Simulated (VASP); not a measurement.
# TiSeS (P3m1) in VASP: a series of runs, part 2 of 3

VASP 6.6.1.

### Step 3. Single point, PBEsol

This run uses another cell than the first one, of 20.85 Å³/atom.

INCAR

```
SYSTEM = TiSeS
PREC     = Accurate       ! precision mode
ENCUT    = 500            ! plane-wave cutoff, eV
EDIFF    = 1E-6           ! SCF threshold, eV
ISMEAR   = -1             ! smearing method
SIGMA    = 0.1            ! smearing width, eV
LREAL    = .False.        ! projectors in reciprocal space
LASPH    = .True.         ! aspherical terms in the spheres
NELM     = 120            ! most SCF steps
ALGO     = Normal         ! electronic algorithm
ISIF     = 2              ! what is computed and relaxed
LWAVE    = .False.        ! write WAVECAR
LCHARG   = .False.        ! write CHGCAR
GGA      = PS             ! functional
NBANDS   = 19             ! bands
GGA_COMPAT= .False.
```

KPOINTS

```
regular mesh
0
Gamma
  6 6 4
  0 0 0
```

POSCAR

```
TiSeS
1.0
    3.4411254370      0.0000000000      0.0000000000
   -1.7205577861      2.9801016167      0.0000000000
    0.0000000000      0.0000000000      6.0983407041
Ti Se S
1 1 1
Direct
    0.3333333333      0.6666666667      0.9859800000
    0.6666666667      0.3333333333      0.2432100000
    0.0000000000      0.0000000000      0.7708100000
```

Potentials or basis: VASP PAW PBE potentials, release 64 (Ti_sv, Se, S).

The run is started by

```bash
$ cat potpaw_PBE.64/Ti_sv/POTCAR potpaw_PBE.64/Se/POTCAR potpaw_PBE.64/S/POTCAR > POTCAR
$ mpirun -np 1 vasp_std > vasp.out
```

OUTCAR:

```text
SYSTEM = TiSeS
   PREC = Accurate
   ENCUT = 500
   EDIFF = 1E-6
   ISMEAR = -1
   LREAL = .False.
   LASPH = .True.
   NELM = 120
   ISIF = 2
   GGA = PS

 ion  position               nearest neighbor table
   1  0.333  0.667  0.986-   3 2.38   3 2.38   3 2.38   2 2.53   2 2.53   2 2.53
   2  0.667  0.333  0.243-   1 2.53   1 2.53   1 2.53
   3  0.000  0.000  0.771-   1 2.38   1 2.38   1 2.38

  LATTYP: Found a hexagonal cell.
 ALAT       =     3.4411254370
 C/A-ratio  =     1.7721936662

  Lattice vectors:

 A1 = (   3.4411254370,   0.0000000000,   0.0000000000)
 A2 = (  -1.7205577861,   2.9801016167,   0.0000000000)
 A3 = (   0.0000000000,   0.0000000000,   6.0983407041)

Analysis of symmetry for initial positions (statically):
=====================================================================
 Subroutine PRICEL returns:
 Original cell was already a primitive cell.

 Routine SETGRP: Setting up the symmetry group for a
 hexagonal supercell.

 Subroutine GETGRP returns: Found  6 space group operations
 (whereof  6 operations were pure point group operations)
 out of a pool of 24 trial point group operations.

The static configuration has the point symmetry C_3v.

Analysis of symmetry for dynamics (positions and initial velocities):
=====================================================================
 Subroutine PRICEL returns:
 Original cell was already a primitive cell.

 Routine SETGRP: Setting up the symmetry group for a
 hexagonal supercell.

 Subroutine GETGRP returns: Found  6 space group operations
 (whereof  6 operations were pure point group operations)
 out of a pool of 24 trial point group operations.

The dynamic configuration has the point symmetry C_3v.

 Subroutine INISYM returns: Found  6 space group operations
 (whereof  6 operations are pure point group operations),
 and found     1 'primitive' translations

----------------------------------------------------------------------------------------

                                     Primitive cell

  volume of cell :      62.5379

  direct lattice vectors                    reciprocal lattice vectors
     3.441125437  0.000000000  0.000000000     0.290602600  0.167779033  0.000000000
    -1.720557786  2.980101617  0.000000000     0.000000000  0.335559027  0.000000000
     0.000000000  0.000000000  6.098340704     0.000000000  0.000000000  0.163979031

  length of vectors
     3.441125437  3.441122599  6.098340704     0.335558751  0.335559027  0.163979031

  position of ions in fractional coordinates (direct lattice)
     0.333333333  0.666666667  0.985980000
     0.666666667  0.333333333  0.243210000
     0.000000000  0.000000000  0.770810000

  ion indices of the primitive-cell ions
   primitive index   ion index
                 1           1
                 2           2
                 3           3

----------------------------------------------------------------------------------------

 KPOINTS: regular mesh

Automatic generation of k-mesh.
 Grid dimensions read from file:
 generate k-points for:    6    6    4

 Generating k-lattice:

  Cartesian coordinates                     Fractional coordinates (reciprocal lattice)
     0.048433767  0.027963172  0.000000000     0.166666667  0.000000000  0.000000000
     0.000000000  0.055926505  0.000000000     0.000000000  0.166666667  0.000000000
     0.000000000  0.000000000  0.040994758     0.000000000  0.000000000  0.250000000

  Length of vectors
     0.055926458  0.055926505  0.040994758

  Shift w.r.t. Gamma in fractional coordinates (k-lattice)
     0.000000000  0.000000000  0.000000000

 Subroutine IBZKPT returns following result:
 ===========================================

 Found     24 irreducible k-points:

 Following reciprocal coordinates:
            Coordinates               Weight
  0.000000  0.000000  0.000000      1.000000
  0.166667 -0.000000  0.000000      6.000000
  0.333333 -0.000000  0.000000      6.000000
  0.500000 -0.000000  0.000000      3.000000
  0.166667  0.166667  0.000000      6.000000
  0.333333  0.166667  0.000000     12.000000
[... 16 lines left out ...]
  0.333333  0.166667  0.500000     12.000000
  0.333333  0.333333  0.500000      2.000000
   k-points           NKPTS =     24   k-points in BZ     NKDIM =     24   number of bands    NBANDS=     19
   number of dos      NEDOS =    301   number of ions     NIONS =      3
   total plane-waves  NPLWV =  37632
   dimension x,y,z NGX =    28 NGY =   28 NGZ =   48
   dimension x,y,z NGXF=    56 NGYF=   56 NGZF=   96
   ions per type =               1   1   1
   NGX,Y,Z   is equivalent  to a cutoff of  13.53, 13.53, 13.09 a.u.
   NGXF,Y,Z  is equivalent  to a cutoff of  27.05, 27.05, 26.17 a.u.
 SYSTEM =  TiSeS
   PREC   = accura    normal or accurate (medium, high low for compatibility)
   ISTART =      0    job   : 0-new  1-cont  2-samecut
   ICHARG =      2    charge: 1-file 2-atom 10-const
   ISPIN  =      1    spin polarized calculation?
   LNONCOLLINEAR =      F non collinear calculations
   LSORBIT =      F    spin-orbit coupling
   LASPH  =      T    aspherical Exc in radial PAW
   ENCUT  =  500.0 eV  36.75 Ry    6.06 a.u.   6.27  6.27 11.12*2*pi/ulx,y,z
   NELM   =    120;   NELMIN=  2; NELMDL= -5     # of ELM steps
   EDIFF  = 0.1E-05   stopping-criterion for ELM
   LREAL  =      F    real-space projection
   EDIFFG = 0.1E-04   stopping-criterion for IOM
   NSW    =      0    number of steps for IOM
   IBRION =     -1    ionic relax: 0-MD 1-quasi-New 2-CG
   NFREE  =      0    steps in history (QN), initial steepest desc. (CG)
   ISIF   =      2    stress and relaxation
   ISYM   =      2    0-nonsym 1-usesym 2-fastsym
   POTIM  = 0.5000    time-step for ionic-motion
   TEBEG  =    0.0;   TEEND  =   0.0 temperature during run
   PSTRESS=    0.0 pullay stress
   NELECT =      24.0000    total number of electrons
   NUPDOWN=      -1.0000    fix difference up-down
   EMIN   =  10.00;   EMAX   =-10.00  energy-range for DOS
   EFERMI =   0.00;   METHOD = LEGACY
   ISMEAR =    -1;   SIGMA  =   0.10  broadening in eV -4-tet -1-fermi 0-gaus
   EFERMI_NEDOS =   21; number of points for ismear=-14 and -15
   IALGO  =     38    algorithm
   IMIX   =      4    mixing-type and parameters
     AMIX     =   0.40;   BMIX     =  1.00
     AMIX_MAG =   1.60;   BMIX_MAG =  1.00
  volume/ion in A,a.u.               =      20.85       140.68
  Fermi-wavevector in a.u.,A,eV,Ry     =   1.189682  2.248173 19.256908  1.415343
  Thomas-Fermi vector in A             =   2.325784
   LORBIT       =      0    0 simple, 1 ext, 2 COOP (PROOUT), +10 PAW based schemes
   GGA     = PS    functional components
   LHFCALC =     F    Hartree Fock is set to
   AEXX    =    0.0000 exact exchange contribution
   IVDW    =     0    specifies the selected vdW correction
   LEPSILON=     F    determine dielectric tensor
   LRPA    =     F    only Hartree local field effects (RPA)
 non-spin polarized calculation
  energy-cutoff  :      500.00
  volume of cell :       62.54
 maximum number of plane-waves:      1618
 NGX is ok and might be reduce to    28
   NGX = 13   NGY = 13   NGZ = 23

 number of electron      24.0000000 magnetization

 Free energy of the ion-electron system (eV)
  ---------------------------------------------------
  ext. energy  EPLUGINS =         0.00000000
  ---------------------------------------------------
  free energy    TOTEN  =       -20.28944052 eV

  energy without entropy =      -20.26215134  energy(sigma->0) =      -20.27579593

 E-fermi :   4.7841     XC(G=0): -10.0181

 val. band max:        4.7220457794   @ k =   0.5000  -0.0000   0.5000
 cond. band min:       4.8609806046   @ k =   0.5000  -0.0000   0.2500
 fundamental gap:      0.1389348253
 Fermi energy:         4.7840601482

 k-point     1 :       0.0000    0.0000    0.0000
  band No.  band energies     occupation
      1     -52.5156      2.00000
      2     -28.8627      2.00000
      3     -28.8308      2.00000
      4     -28.8308      2.00000
      5      -9.2072      2.00000
      6      -7.7268      2.00000
[... 11 lines left out ...]
     18      10.5681      0.00000
     19      11.0029      0.00000
[... 485 lines left out ...]
 k-point    24 :       0.3333    0.3333    0.5000
  band No.  band energies     occupation
      1     -52.5027      2.00000
      2     -28.9205      2.00000
      3     -28.9158      2.00000
      4     -28.8330      2.00000
      5      -7.3785      2.00000
      6      -7.2925      2.00000
[... 11 lines left out ...]
     18      11.9735      0.00000
     19      12.3156      0.00000

------------------------ aborting loop because EDIFF is reached ----------------------------------------

  FORCE on cell =-STRESS in cart. coord.  units (eV):
  Direction    XX          YY          ZZ          XY          YZ          ZX
  --------------------------------------------------------------------------------------
  -------------------------------------------------------------------------------------
  Total       -0.0549331     -0.0549331      1.0572173     -0.0000001     -0.0000000      0.0000000
  in kB       -1.4073485     -1.4073481     27.0851705     -0.0000023     -0.0000000      0.0000000
  external PRESSURE =       8.0901580 kB  Pullay stress =       0.0000000 kB

 VOLUME and BASIS-vectors are now :
 -----------------------------------------------------------------------------
  energy-cutoff  :      500.00
  volume of cell :       62.54
      direct lattice vectors                 reciprocal lattice vectors
     3.441125437  0.000000000  0.000000000     0.290602600  0.167779033  0.000000000
    -1.720557786  2.980101617  0.000000000     0.000000000  0.335559027  0.000000000
     0.000000000  0.000000000  6.098340704     0.000000000  0.000000000  0.163979031

 POSITION                                       TOTAL-FORCE (eV/Angst)
 -----------------------------------------------------------------------------------
      0.00000      1.98673      6.01284         0.000000      0.000000     -0.179581
      1.72056      0.99337      1.48318         0.000000      0.000000      0.563320
      0.00000      0.00000      4.70066         0.000000      0.000000     -0.383739
 -----------------------------------------------------------------------------------
    total drift:                               -0.000004     -0.000001      0.000298

  FREE ENERGIE OF THE ION-ELECTRON SYSTEM (eV)
  ---------------------------------------------------
  free  energy   TOTEN  =       -20.2894405232 eV

  energy  without entropy=      -20.2621513437  energy(sigma->0) =      -20.27579593
```

Wall time 48 s (1 thread of Intel Xeon 8481C, shared host); peak memory 0.19 GiB.

What came out:

| Quantity | Value |
| --- | --- |
| Free energy | -20.2894 eV |
| Pressure | 0.8 GPa |
| Largest force | 0.563 eV/Å |
| Band gap on the k mesh | zero (bands 12 and 13 overlap by 0.46 eV) |

Forces on the atoms (eV/Å):
```
Ti   0.000  0.000 -0.180
Se   0.000  0.000  0.563
S    0.000  0.000 -0.384
```

Stress tensor (GPa, compression positive):
```
-0.14  0.00  0.00
 0.00 -0.14  0.00
 0.00  0.00  2.71
```

Caveat: the PAW data sets were made with another functional, which shifts forces and pressure a little; this functional lacks dispersion, which binds layers or chains, so the pressure and a relaxed spacing across them are unreliable.

### Step 4. Single point, PBEsol

This run uses another cell than the first one, of 21.71 Å³/atom.

INCAR

```
SYSTEM = TiSeS
ALGO = Normal ; EDIFF = 1E-6
ENCUT = 500 ; GGA = PS
GGA_COMPAT = .False. ; ISIF = 2
ISMEAR = -1 ; LASPH = .True.
LCHARG = .False. ; LREAL = .False.
LWAVE = .False. ; NBANDS = 19
NELM = 120 ; PREC = Accurate
SIGMA = 0.1
```

KPOINTS

```
k-points
0
Gamma
  6 6 4
  0 0 0
```

POSCAR

```
TiSeS
1.0
    3.4882700000      0.0000000000      0.0000000000
   -1.7441300000      3.0209300000      0.0000000000
    0.0000000000      0.0000000000      6.1818900000
Ti Se S
1 1 1
Direct
    0.3333333333      0.6666666667      0.9859800000
    0.6666666667      0.3333333333      0.2432100000
    0.0000000000      0.0000000000      0.7708100000
```

The run is started by

```bash
$ cat potpaw_PBE.64/Ti_sv/POTCAR potpaw_PBE.64/Se/POTCAR potpaw_PBE.64/S/POTCAR > POTCAR
$ mpirun -np 1 vasp_std > vasp.out
```

Wall time 35 s (1 thread of Intel Xeon (Emerald Rapids), shared host); peak memory 0.19 GiB.

The run converged. Its results:

| Item | Value |
| --- | --- |
| Free energy | -20.2740 eV |
| Pressure | -2.7 GPa |
| Largest force | 0.176 eV/Å |
| Band gap on the k mesh | zero (bands 12 and 13 overlap by 0.36 eV) |

Forces in eV/Å, atoms in the order of the input:
```
Ti   0.000  0.000 -0.176
Se   0.000  0.000  0.099
S    0.000  0.000  0.077
```

Stress tensor (GPa, compression positive):
```
-3.63  0.00  0.00
 0.00 -3.63  0.00
 0.00  0.00 -0.75
```

Levels at points of the mesh, in eV from the Fermi level:
| k point | band 9 | band 10 | band 11 | band 12 | band 13 | band 14 | band 15 | band 16 |
| --- | --- | --- | --- | --- | --- | --- | --- | --- |
| (0.00, 0.00, 0.00) | -2.75 | -0.45 | 0.33 | 0.33 | 0.42 | 0.42 | 0.90 | 3.52 |
| (0.50, 0.00, 0.00) | -2.90 | -2.69 | -2.36 | -1.31 | 0.15 | 1.37 | 1.72 | 3.47 |
| (0.00, 0.00, 0.50) | -2.73 | -2.27 | 0.24 | 0.24 | 0.41 | 0.41 | 1.30 | 3.68 |
| (0.50, 0.00, 0.50) | -2.78 | -2.76 | -1.52 | -1.15 | -0.04 | 1.37 | 1.69 | 3.36 |

Caveat: the PAW data sets were made with another functional, which shifts forces and pressure a little; this functional lacks dispersion, which binds layers or chains, so the pressure and a relaxed spacing across them are unreliable.

[end of part 2 of 3]

The gap in the log of VASP goes by the Fermi energy; the results here count the filled bands.